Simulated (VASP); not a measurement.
# HfSc (P-6m2) in VASP: a series of runs

HfSc is run at these levels: BLYP+D3(BJ), LDA, r2SCAN+D4; tasks: single point, relaxation of cell and atoms.

All numbers are computed with VASP 6.6.1; they aren't measurements. Logs are shortened: lines on timing, memory, paths and dates and some standing lists are left out, and cuts for length are marked.

**1. The cell of the first run**

It takes space group P-6m2 (No. 187, hexagonal). The conventional cell has a = 3.164 Å, b = 3.164 Å, c = 4.962 Å, α = 90.00°, β = 90.00°, γ = 120.00°. Hf (site symmetry -6m2) has 6 Sc at 3.08 Å and 6 Hf at 3.16 Å within 4.1 Å. Sc (site symmetry -6m2) has 6 Hf at 3.08 Å and 6 Sc at 3.16 Å within 4.1 Å.

**2. Single point, BLYP+D3(BJ)**

The input, INCAR:

```
SYSTEM = HfSc
  PREC = Accurate
  ENCUT = 520
  EDIFF = 1E-6
  ISMEAR = -1
  SIGMA = 0.05
  LREAL = .False.
  LASPH = .True.
  NELM = 60
  ALGO = Normal
  ISIF = 2
  LWAVE = .False.
  LCHARG = .False.
  GGA = B5
  ALDAX = 1.0
  AGGAX = 1.0
  AGGAC = 1.0
  ALDAC = 0.0
  IVDW = 12
  VDW_S6 = 1.0
  VDW_S8 = 2.6996
  VDW_A1 = 0.4298
  VDW_A2 = 4.2359
  NBANDS = 18
```

The input, KPOINTS:

```
regular mesh
0
Gamma
  11 11 6
  0 0 0
```

The input, POSCAR:

```
HfSc
1.0
    3.1637595786      0.0000000000      0.0000000000
   -1.5818797893      2.7398961665      0.0000000000
    0.0000000000      0.0000000000      4.9622237925
Hf Sc
1 1
Direct
    0.6666666667      0.3333333333      0.5000000000
    0.3333333333      0.6666666667      0.0000000000
```

Potentials or basis: VASP PAW PBE potentials, release 64 (Hf_pv, Sc_sv).

Command:

```bash
$ cat potpaw_PBE.64/Hf_pv/POTCAR potpaw_PBE.64/Sc_sv/POTCAR > POTCAR
$ mpirun -np 1 vasp_std > vasp.out
```

OUTCAR:

```text
SYSTEM = HfSc
   PREC = Accurate
   ENCUT = 520
   EDIFF = 1E-6
   ISMEAR = -1
   LREAL = .False.
   LASPH = .True.
   NELM = 60
   ISIF = 2
   GGA = B5
   IVDW = 12
 IVDW          = 12

 ion  position               nearest neighbor table
   1  0.667  0.333  0.500-   2 3.08   2 3.08   2 3.08   2 3.08   2 3.08   2 3.08
   2  0.333  0.667  0.000-   1 3.08   1 3.08   1 3.08   1 3.08   1 3.08   1 3.08

  LATTYP: Found a hexagonal cell.
 ALAT       =     3.1637595786
 C/A-ratio  =     1.5684579277

  Lattice vectors:

 A1 = (   3.1637595786,   0.0000000000,   0.0000000000)
 A2 = (  -1.5818797893,   2.7398961665,   0.0000000000)
 A3 = (   0.0000000000,   0.0000000000,   4.9622237925)

Analysis of symmetry for initial positions (statically):
=====================================================================
 Subroutine PRICEL returns:
 Original cell was already a primitive cell.

 Routine SETGRP: Setting up the symmetry group for a
 hexagonal supercell.

 Subroutine GETGRP returns: Found 12 space group operations
 (whereof 12 operations were pure point group operations)
 out of a pool of 24 trial point group operations.

The static configuration has the point symmetry D_3h.

Analysis of symmetry for dynamics (positions and initial velocities):
=====================================================================
 Subroutine PRICEL returns:
 Original cell was already a primitive cell.

 Routine SETGRP: Setting up the symmetry group for a
 hexagonal supercell.

 Subroutine GETGRP returns: Found 12 space group operations
 (whereof 12 operations were pure point group operations)
 out of a pool of 24 trial point group operations.

The dynamic configuration has the point symmetry D_3h.

 Subroutine INISYM returns: Found 12 space group operations
 (whereof 12 operations are pure point group operations),
 and found     1 'primitive' translations

----------------------------------------------------------------------------------------

                                     Primitive cell

  volume of cell :      43.0144

  direct lattice vectors                    reciprocal lattice vectors
     3.163759579  0.000000000  0.000000000     0.316079644  0.182488667  0.000000000
    -1.581879789  2.739896166  0.000000000     0.000000000  0.364977335  0.000000000
     0.000000000  0.000000000  4.962223792     0.000000000  0.000000000  0.201522552

  length of vectors
     3.163759579  3.163759579  4.962223792     0.364977335  0.364977335  0.201522552

  position of ions in fractional coordinates (direct lattice)
     0.666666667  0.333333333  0.500000000
     0.333333333  0.666666667  0.000000000

  ion indices of the primitive-cell ions
   primitive index   ion index
                 1           1
                 2           2

----------------------------------------------------------------------------------------

 KPOINTS: regular mesh

Automatic generation of k-mesh.
 Grid dimensions read from file:
 generate k-points for:   11   11    6

 Generating k-lattice:

  Cartesian coordinates                     Fractional coordinates (reciprocal lattice)
     0.028734513  0.016589879  0.000000000     0.090909091  0.000000000  0.000000000
     0.000000000  0.033179758  0.000000000     0.000000000  0.090909091  0.000000000
     0.000000000  0.000000000  0.033587092     0.000000000  0.000000000  0.166666667

  Length of vectors
     0.033179758  0.033179758  0.033587092

  Shift w.r.t. Gamma in fractional coordinates (k-lattice)
     0.000000000  0.000000000  0.000000000

 Subroutine IBZKPT returns following result:
 ===========================================

 Found     64 irreducible k-points:

 Following reciprocal coordinates:
            Coordinates               Weight
  0.000000  0.000000  0.000000      1.000000
  0.090909 -0.000000  0.000000      6.000000
  0.181818 -0.000000  0.000000      6.000000
  0.272727 -0.000000  0.000000      6.000000
  0.363636 -0.000000  0.000000      6.000000
  0.454545 -0.000000  0.000000      6.000000
[... 16 lines left out ...]
  0.090909  0.090909  0.166667     12.000000
  0.181818  0.090909  0.166667     24.000000
 [... further k-points ...]
   k-points           NKPTS =     64   k-points in BZ     NKDIM =     64   number of bands    NBANDS=     18
   number of dos      NEDOS =    301   number of ions     NIONS =      2
   total plane-waves  NPLWV =  23040
   dimension x,y,z NGX =    24 NGY =   24 NGZ =   40
   dimension x,y,z NGXF=    48 NGYF=   48 NGZF=   80
   ions per type =               1   1
   NGX,Y,Z   is equivalent  to a cutoff of  12.61, 12.61, 13.40 a.u.
   NGXF,Y,Z  is equivalent  to a cutoff of  25.22, 25.22, 26.80 a.u.
 SYSTEM =  HfSc
   PREC   = accura    normal or accurate (medium, high low for compatibility)
   ISTART =      0    job   : 0-new  1-cont  2-samecut
   ICHARG =      2    charge: 1-file 2-atom 10-const
   ISPIN  =      1    spin polarized calculation?
   LNONCOLLINEAR =      F non collinear calculations
   LSORBIT =      F    spin-orbit coupling
   LASPH  =      T    aspherical Exc in radial PAW
   ENCUT  =  520.0 eV  38.22 Ry    6.18 a.u.   5.88  5.88  9.23*2*pi/ulx,y,z
   NELM   =     60;   NELMIN=  2; NELMDL= -5     # of ELM steps
   EDIFF  = 0.1E-05   stopping-criterion for ELM
   LREAL  =      F    real-space projection
   EDIFFG = 0.1E-04   stopping-criterion for IOM
   NSW    =      0    number of steps for IOM
   IBRION =     -1    ionic relax: 0-MD 1-quasi-New 2-CG
   NFREE  =      0    steps in history (QN), initial steepest desc. (CG)
   ISIF   =      2    stress and relaxation
   ISYM   =      2    0-nonsym 1-usesym 2-fastsym
   POTIM  = 0.5000    time-step for ionic-motion
   TEBEG  =    0.0;   TEEND  =   0.0 temperature during run
   PSTRESS=    0.0 pullay stress
   NELECT =      21.0000    total number of electrons
   NUPDOWN=      -1.0000    fix difference up-down
   EMIN   =  10.00;   EMAX   =-10.00  energy-range for DOS
   EFERMI =   0.00;   METHOD = LEGACY
   ISMEAR =    -1;   SIGMA  =   0.05  broadening in eV -4-tet -1-fermi 0-gaus
   EFERMI_NEDOS =   21; number of points for ismear=-14 and -15
   IALGO  =     38    algorithm
   IMIX   =      4    mixing-type and parameters
     AMIX     =   0.40;   BMIX     =  1.00
     AMIX_MAG =   1.60;   BMIX_MAG =  1.00
  volume/ion in A,a.u.               =      21.51       145.14
  Fermi-wavevector in a.u.,A,eV,Ry     =   1.289070  2.435990 22.608833  1.661702
  Thomas-Fermi vector in A             =   2.420986
   LORBIT       =      0    0 simple, 1 ext, 2 COOP (PROOUT), +10 PAW based schemes
   GGA     = B5    functional components
   LHFCALC =     F    Hartree Fock is set to
   AEXX    =    0.0000 exact exchange contribution
   IVDW    =    12    specifies the selected vdW correction
   LEPSILON=     F    determine dielectric tensor
   LRPA    =     F    only Hartree local field effects (RPA)
 non-spin polarized calculation
  energy-cutoff  :      520.00
  volume of cell :       43.01
 maximum number of plane-waves:      1172
 NGX is ok and might be reduce to    24
   NGX = 11   NGY = 11   NGZ = 19

 number of electron      20.9999998 magnetization

 Free energy of the ion-electron system (eV)
  ---------------------------------------------------
  ext. energy  EPLUGINS =         0.00000000
  ---------------------------------------------------
  free energy    TOTEN  =       -13.85585421 eV

  energy without entropy =      -13.83091761  energy(sigma->0) =      -13.84338591

 E-fermi :   5.1941     XC(G=0): -10.4171

 val. band max:        5.1861571394   @ k =   0.3636  -0.0000   0.5000
 cond. band min:       5.2023339760   @ k =   0.4545   0.0909   0.5000
 fundamental gap:      0.0161768366
 Fermi energy:         5.1940839337

 k-point     1 :       0.0000    0.0000    0.0000
  band No.  band energies     occupation
      1     -43.6553      2.00000
      2     -25.1583      2.00000
      3     -24.6667      2.00000
      4     -24.6667      2.00000
      5     -22.4170      2.00000
      6     -22.2341      2.00000
[... 10 lines left out ...]
     17       7.8286      0.00000
     18      10.1283      0.00000

 k-point     2 :       0.0909   -0.0000    0.0000
  band No.  band energies     occupation
      1     -43.6505      2.00000
      2     -25.1473      2.00000
      3     -24.7189      2.00000
      4     -24.6788      2.00000
      5     -22.4170      2.00000
      6     -22.2687      2.00000
[... 10 lines left out ...]
     17       7.6676      0.00000
     18      10.2227      0.00000

 k-point     3 :       0.1818   -0.0000    0.0000
  band No.  band energies     occupation
      1     -43.6376      2.00000
      2     -25.1174      2.00000
      3     -24.8567      2.00000
      4     -24.7113      2.00000
      5     -22.4170      2.00000
      6     -22.3604      2.00000
[... 10 lines left out ...]
     17       8.1265      0.00000
     18      10.4110      0.00000

 k-point     4 :       0.2727   -0.0000    0.0000
  band No.  band energies     occupation
      1     -43.6207      2.00000
      2     -25.0779      2.00000
      3     -25.0326      2.00000
      4     -24.7535      2.00000
      5     -22.4782      2.00000
      6     -22.4173      2.00000
[... 375 lines left out ...]
      4     -24.8138      2.00000
      5     -22.6408      2.00000
      6     -22.4142      2.00000
[... 10 lines left out ...]
     17      10.3351      0.00000
     18      11.4863      0.00000

 k-point    23 :       0.0909    0.0909    0.1667
  band No.  band energies     occupation
      1     -43.6418      2.00000
      2     -25.1174      2.00000
      3     -24.8114      2.00000
      4     -24.7040      2.00000
      5     -22.4321      2.00000
      6     -22.3276      2.00000
[... 10 lines left out ...]
     17       8.2347      0.00000
     18      10.2908      0.00000

 k-point    24 :       0.1818    0.0909    0.1667
  band No.  band energies     occupation
      1     -43.6268      2.00000
      2     -25.0871      2.00000
      3     -24.9609      2.00000
      4     -24.7492      2.00000
      5     -22.4379      2.00000
      6     -22.4138      2.00000
[... 10 lines left out ...]
     17       8.8635      0.00000
     18      10.3474      0.00000

 [... further k-points ...]

------------------------ aborting loop because EDIFF is reached ----------------------------------------

 Edisp (eV)   -2.24402

 E8    (eV) :    -1.7703

  FORCE on cell =-STRESS in cart. coord.  units (eV):
  Direction    XX          YY          ZZ          XY          YZ          ZX
  --------------------------------------------------------------------------------------
  -------------------------------------------------------------------------------------
  Total       0.03848     0.03848     0.03954     0.00000     0.00000    -0.00000
  in kB       1.43315     1.43315     1.47281     0.00000     0.00000    -0.00000
  external pressure =        1.45 kB  Pullay stress =        0.00 kB

 VOLUME and BASIS-vectors are now :
 -----------------------------------------------------------------------------
  energy-cutoff  :      520.00
  volume of cell :       43.01
      direct lattice vectors                 reciprocal lattice vectors
     3.163759579  0.000000000  0.000000000     0.316079644  0.182488667  0.000000000
    -1.581879789  2.739896166  0.000000000     0.000000000  0.364977335  0.000000000
     0.000000000  0.000000000  4.962223792     0.000000000  0.000000000  0.201522552

 POSITION                                       TOTAL-FORCE (eV/Angst)
 -----------------------------------------------------------------------------------
      1.58188      0.91330      2.48111         0.000000     -0.000000      0.000000
     -0.00000      1.82660      0.00000        -0.000000      0.000000      0.000000
 -----------------------------------------------------------------------------------
    total drift:                                0.000000     -0.000000     -0.000000

  FREE ENERGIE OF THE ION-ELECTRON SYSTEM (eV)
  ---------------------------------------------------
  free  energy   TOTEN  =       -16.0998766013 eV

  energy  without entropy=      -16.0749400062  energy(sigma->0) =      -16.08740830
```

It took 48 s on 1 thread of Oxide Virtual Turin-like, shared host; peak memory 0.17 GiB.

Results:

```
Free energy                : -16.0999 eV
Pressure                   : 0.1 GPa
Band gap on the k mesh     : zero (an odd number of electrons rules out a gap without spin polarisation)
Dispersion energy per atom : -1.122 eV
```

Levels at points of the mesh, in eV from the Fermi level:
```tsv
k point	band 8	band 9	band 10	band 11	band 12	band 13	band 14	band 15
(0.00, 0.00, 0.00)	-6.26	-2.61	1.22	1.52	1.52	1.87	2.21	2.21
(0.00, 0.00, 0.50)	-5.06	-3.47	0.42	1.01	1.31	1.31	1.54	1.54
```

Caveat: the dispersion term is far too large for a dense solid, which distorts pressure and volume; the PAW data sets were made with another functional, which shifts forces and pressure a little; spin-orbit coupling is left out, which moves the levels of the heavy elements.

**3. Single point, LDA**

This run uses another cell than the first one, of 21.35 Å³/atom.

The input, INCAR:

```
PREC     = Accurate       # precision mode
ENCUT    = 520            # plane-wave cutoff, eV
EDIFF    = 1E-6           # SCF threshold, eV
ISMEAR   = -1             # smearing method
SIGMA    = 0.05           # smearing width, eV
LREAL    = False          # projectors in reciprocal space
LASPH    = True           # aspherical terms in the spheres
NELM     = 60             # most SCF steps
ALGO     = Normal         # electronic algorithm
ISIF     = 2              # what is computed and relaxed
LWAVE    = False          # write WAVECAR
LCHARG   = True           # write CHGCAR
LELF     = True           # ELF
LVHAR    = True         
NBANDS   = 18             # bands
```

The input, KPOINTS:

```
Automatic mesh
0
Gamma
  11 11 6
```

The input, POSCAR:

```
HfSc
1.0
    3.1554420417      0.0000000000      0.0000000000
   -1.5777210208      2.7326929683      0.0000000000
    0.0000000000      0.0000000000      4.9518508643
Hf Sc
1 1
Direct
    0.6666666667      0.3333333333      0.5000000000
    0.3333333333      0.6666666667      0.0000000000
```

Potentials or basis: VASP PAW LDA potentials, release 64 (Hf_pv, Sc_sv).

Command:

```bash
$ cat potpaw_LDA.64/Hf_pv/POTCAR potpaw_LDA.64/Sc_sv/POTCAR > POTCAR
$ mpirun -np 1 vasp_std > vasp.out
```

Run time: 27 s. Hardware: 1 thread of Oxide Virtual Turin-like, shared host; peak memory 0.15 GiB.

Results (log left out):

| Item | Value |
| --- | --- |
| Free energy | -17.4028 eV |
| Pressure | 0.2 GPa |
| Band gap on the k mesh | zero (an odd number of electrons rules out a gap without spin polarisation) |

Levels at points of the mesh, in eV from the Fermi level:
```csv
k point,band 7,band 8,band 9,band 10,band 11,band 12,band 13,band 14,band 15,band 16
"(0.00, 0.00, 0.00)",-27.09,-6.36,-2.66,1.17,1.55,1.55,1.91,2.27,2.27,2.70
"(0.00, 0.00, 0.50)",-27.10,-5.13,-3.57,0.44,1.02,1.33,1.33,1.59,1.59,4.08
```

Caveat: spin-orbit coupling is left out, which moves the levels of the heavy elements.

[end of part 1 of 3]

The gap in the log of VASP goes by the Fermi energy; the results here count the filled bands.